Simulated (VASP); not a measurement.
# Mo5F in VASP: single point with PBEsol

Aim: the single point of Mo5F with PBEsol.

All numbers are computed with VASP 6.6.1; they aren't measurements. Logs are shortened: lines on timing, memory, paths and dates and some standing lists are left out, and cuts for length are marked.

**1. The cell of the first run**

The cell holds a slab with vacuum, 6 atoms: a = 3.129 Å, b = 3.129 Å, c = 25.259 Å, α = 90.00°, β = 90.00°, γ = 90.00°.

**2. Single point, PBEsol**

INCAR

```
SYSTEM = Mo5F
  PREC = Accurate
  ENCUT = 520
  EDIFF = 1E-6
  ISMEAR = 0
  SIGMA = 0.1
  LREAL = .False.
  LASPH = .True.
  NELM = 60
  ALGO = Normal
  ISIF = 2
  LWAVE = .False.
  LCHARG = .False.
  LDIPOL = .True.
  IDIPOL = 3
  DIPOL = 0.5 0.5 0.488
  GGA = PS
  NBANDS = 48
```

KPOINTS

```
regular mesh
0
Gamma
  9 9 1
  0 0 0
```

POSCAR

```
Mo5F
1.0
    3.1293068542      0.0000000000      0.0000000000
    0.0000000000      3.1293068542      0.0000000000
    0.0000000000      0.0000000000     25.2586137085
Mo F
5 1
Direct
    0.5000000000      0.5000000000      0.3365188643
    0.0000000000      0.0000000000      0.3984642049
    0.5000000000      0.5000000000      0.4588414454
    0.0000000000      0.0000000000      0.5231835003
    0.5000000000      0.5000000000      0.5777626996
    0.7500000000      1.0000000000      0.6313708377
```

Potentials or basis: VASP PAW PBE potentials, release 64 (Mo_sv, F).

Started as:

```
$ cat potpaw_PBE.64/Mo_sv/POTCAR potpaw_PBE.64/F/POTCAR > POTCAR
$ mpirun -np 1 vasp_std > vasp.out
```

OUTCAR:

```text
SYSTEM = Mo5F
   PREC = Accurate
   ENCUT = 520
   EDIFF = 1E-6
   ISMEAR = 0
   LREAL = .False.
   LASPH = .True.
   NELM = 60
   ISIF = 2
   GGA = PS

 ion  position               nearest neighbor table
   1  0.500  0.500  0.337-   2 2.71   2 2.71   2 2.71   2 2.71   3 3.09
   2  0.000  0.000  0.398-   3 2.69   3 2.69   3 2.69   3 2.69   1 2.71   1 2.71   1 2.71   1 2.71
                             4 3.15
   3  0.500  0.500  0.459-   2 2.69   2 2.69   2 2.69   2 2.69   4 2.75   4 2.75   4 2.75   4 2.75
                             5 3.00   1 3.09
   4  0.000  0.000  0.523-   5 2.61   5 2.61   5 2.61   5 2.61   3 2.75   3 2.75   3 2.75   3 2.75
                             2 3.15
   5  0.500  0.500  0.578-   6 2.21   6 2.21   4 2.61   4 2.61   4 2.61   4 2.61   3 3.00
   6  0.750  0.000  0.631-   5 2.21   5 2.21

  LATTYP: Found a simple tetragonal cell.
 ALAT       =     3.1293068542
 C/A-ratio  =     8.0716321171

  Lattice vectors:

 A1 = (   3.1293068542,   0.0000000000,   0.0000000000)
 A2 = (   0.0000000000,   3.1293068542,   0.0000000000)
 A3 = (   0.0000000000,   0.0000000000,  25.2586137085)

Analysis of symmetry for initial positions (statically):
=====================================================================
 Subroutine PRICEL returns:
 Original cell was already a primitive cell.

 Routine SETGRP: Setting up the symmetry group for a
 simple tetragonal supercell.

 Subroutine GETGRP returns: Found  2 space group operations
 (whereof  2 operations were pure point group operations)
 out of a pool of 16 trial point group operations.

The static configuration has the point symmetry C_1h.

Analysis of symmetry for dynamics (positions and initial velocities):
=====================================================================
 Subroutine PRICEL returns:
 Original cell was already a primitive cell.

 Routine SETGRP: Setting up the symmetry group for a
 simple tetragonal supercell.

 Subroutine GETGRP returns: Found  2 space group operations
 (whereof  2 operations were pure point group operations)
 out of a pool of 16 trial point group operations.

The dynamic configuration has the point symmetry C_1h.

 Subroutine INISYM returns: Found  2 space group operations
 (whereof  2 operations are pure point group operations),
 and found     1 'primitive' translations

----------------------------------------------------------------------------------------
[... 109 lines left out ...]
   TEBEG  =    0.0;   TEEND  =   0.0 temperature during run
   PSTRESS=    0.0 pullay stress
   NELECT =      77.0000    total number of electrons
   NUPDOWN=      -1.0000    fix difference up-down
   EMIN   =  10.00;   EMAX   =-10.00  energy-range for DOS
   EFERMI =   0.00;   METHOD = LEGACY
   ISMEAR =     0;   SIGMA  =   0.10  broadening in eV -4-tet -1-fermi 0-gaus
   EFERMI_NEDOS =   21; number of points for ismear=-14 and -15
   IALGO  =     38    algorithm
   IMIX   =      4    mixing-type and parameters
     AMIX     =   0.40;   BMIX     =  1.00
     AMIX_MAG =   1.60;   BMIX_MAG =  1.00
  volume/ion in A,a.u.               =      41.22       278.20
  Fermi-wavevector in a.u.,A,eV,Ry     =   1.109523  2.096695 16.749346  1.231042
  Thomas-Fermi vector in A             =   2.246064
   LORBIT       =      0    0 simple, 1 ext, 2 COOP (PROOUT), +10 PAW based schemes
   GGA     = PS    functional components
   LHFCALC =     F    Hartree Fock is set to
   AEXX    =    0.0000 exact exchange contribution
   IVDW    =     0    specifies the selected vdW correction
   LEPSILON=     F    determine dielectric tensor
   LRPA    =     F    only Hartree local field effects (RPA)
 non-spin polarized calculation
 Gauss-broadening in eV      SIGMA  =   0.10
  energy-cutoff  :      520.00
  volume of cell :      247.35
 maximum number of plane-waves:      6710
   NGX = 11   NGY = 11   NGZ = 93

 dipolmoment           0.000000      0.000000     -0.050461 electrons x Angstroem

 number of electron      77.0000001 magnetization

 dipolmoment           0.000000      0.000000      0.085192 electrons x Angstroem

 Free energy of the ion-electron system (eV)
  ---------------------------------------------------
  ext. energy  EPLUGINS =         0.00000000
  ---------------------------------------------------
  free energy    TOTEN  =       -60.03150676 eV

  energy without entropy =      -60.00274172  energy(sigma->0) =      -60.01712424

 E-fermi :   0.8532     XC(G=0):  -5.3756

 val. band max:        0.8467121751   @ k =   0.2222   0.2222   0.0000
 cond. band min:       0.8595002262   @ k =   0.0000   0.0000   0.0000
 fundamental gap:      0.0127880511
 Fermi energy:         0.8531578544

 k-point     1 :       0.0000    0.0000    0.0000
  band No.  band energies     occupation
      1     -60.3864      2.00000
      2     -60.2691      2.00000
      3     -60.0259      2.00000
      4     -59.8602      2.00000
      5     -59.7993      2.00000
      6     -34.6639      2.00000
[... 1213 lines left out ...]
     47       3.3034      0.00000
     48       3.6202      0.00000

 [... further k-points ...]

------------------------ aborting loop because EDIFF is reached ----------------------------------------

 vacuum level on the upper side and lower side of the slab       (xc-potential included)         0.573        -0.983

  FORCE on cell =-STRESS in cart. coord.  units (eV):
  Direction    XX          YY          ZZ          XY          YZ          ZX
  --------------------------------------------------------------------------------------
  -------------------------------------------------------------------------------------
  Total       -4.2571857     -6.6108722     -0.4363870      0.0000000      0.0000000     -0.6624612
  in kB      -27.5757516    -42.8216629     -2.8266795      0.0000000      0.0000000     -4.2910665
  external PRESSURE =     -24.4080314 kB  Pullay stress =       0.0000000 kB

 VOLUME and BASIS-vectors are now :
 -----------------------------------------------------------------------------
  energy-cutoff  :      520.00
  volume of cell :      247.35
      direct lattice vectors                 reciprocal lattice vectors
     3.129306854  0.000000000  0.000000000     0.319559585  0.000000000  0.000000000
     0.000000000  3.129306854  0.000000000     0.000000000  0.319559585  0.000000000
     0.000000000  0.000000000 25.258613709     0.000000000  0.000000000  0.039590455

 POSITION                                       TOTAL-FORCE (eV/Angst)
 -----------------------------------------------------------------------------------
      1.56465      1.56465      8.50000         0.015103      0.000000      1.242314
      0.00000      0.00000     10.06465        -0.085269      0.000000     -1.116143
      1.56465      1.56465     11.58970         0.061984      0.000000     -0.088589
      0.00000      0.00000     13.21489        -0.405546      0.000000     -1.342432
      1.56465      1.56465     14.59348         1.396120      0.000000      1.278063
      2.34698      0.00000     15.94755        -0.982392      0.000000      0.026788
 -----------------------------------------------------------------------------------
    total drift:                               -0.000000     -0.000000      0.000194

  FREE ENERGIE OF THE ION-ELECTRON SYSTEM (eV)
  ---------------------------------------------------
  free  energy   TOTEN  =       -60.0315067591 eV

  energy  without entropy=      -60.0027417153  energy(sigma->0) =      -60.01712424

 vacuum level on the upper side and lower side of the slab         6.392         4.815
```

OSZICAR:

```text
N       E                     dE             d eps       ncg     rms          rms(c)
DAV:   1     0.789221696323E+03    0.78922E+03   -0.48701E+04  3128   0.144E+03
DAV:   2    -0.354882075893E+02   -0.82471E+03   -0.80355E+03  2832   0.435E+02
DAV:   3    -0.649776965976E+02   -0.29489E+02   -0.28291E+02  2992   0.753E+01
[... 26 lines left out ...]
DAV:  30    -0.600314917277E+02   -0.13367E-04   -0.29406E-06  2136   0.749E-03    0.648E-03
DAV:  31    -0.600315014413E+02   -0.97136E-05   -0.20978E-06  1960   0.659E-03    0.916E-03
DAV:  32    -0.600315039988E+02   -0.25575E-05   -0.11047E-06  1696   0.528E-03    0.321E-03
DAV:  33    -0.600315059004E+02   -0.19016E-05   -0.11816E-06  1920   0.358E-03    0.122E-03
DAV:  34    -0.600315067591E+02   -0.85865E-06   -0.84827E-08  1400   0.134E-03
   1 F= -.60031507E+02 E0= -.60017124E+02  d E =-.287650E-01
```

It took 11 min on 1 thread of Oxide Virtual Turin-like, shared host; peak memory 0.42 GiB.

What came out:

```yaml
Free_energy: -60.0315 eV
Largest_force: 1.893 eV/Å
Band_gap_on_the_k_mesh: zero (an odd number of electrons rules out a gap without spin polarisation)
```

Forces on the atoms (eV/Å):
```
Mo   0.015  0.000  1.242
Mo  -0.085  0.000 -1.116
Mo   0.062  0.000 -0.089
Mo  -0.406  0.000 -1.342
Mo   1.396  0.000  1.278
F   -0.982  0.000  0.027
```

Caveat: the PAW data sets were made with another functional, which shifts forces and pressure a little; an odd number of electrons without spin polarisation forces a metal; a magnetic or distorted state may lie lower.
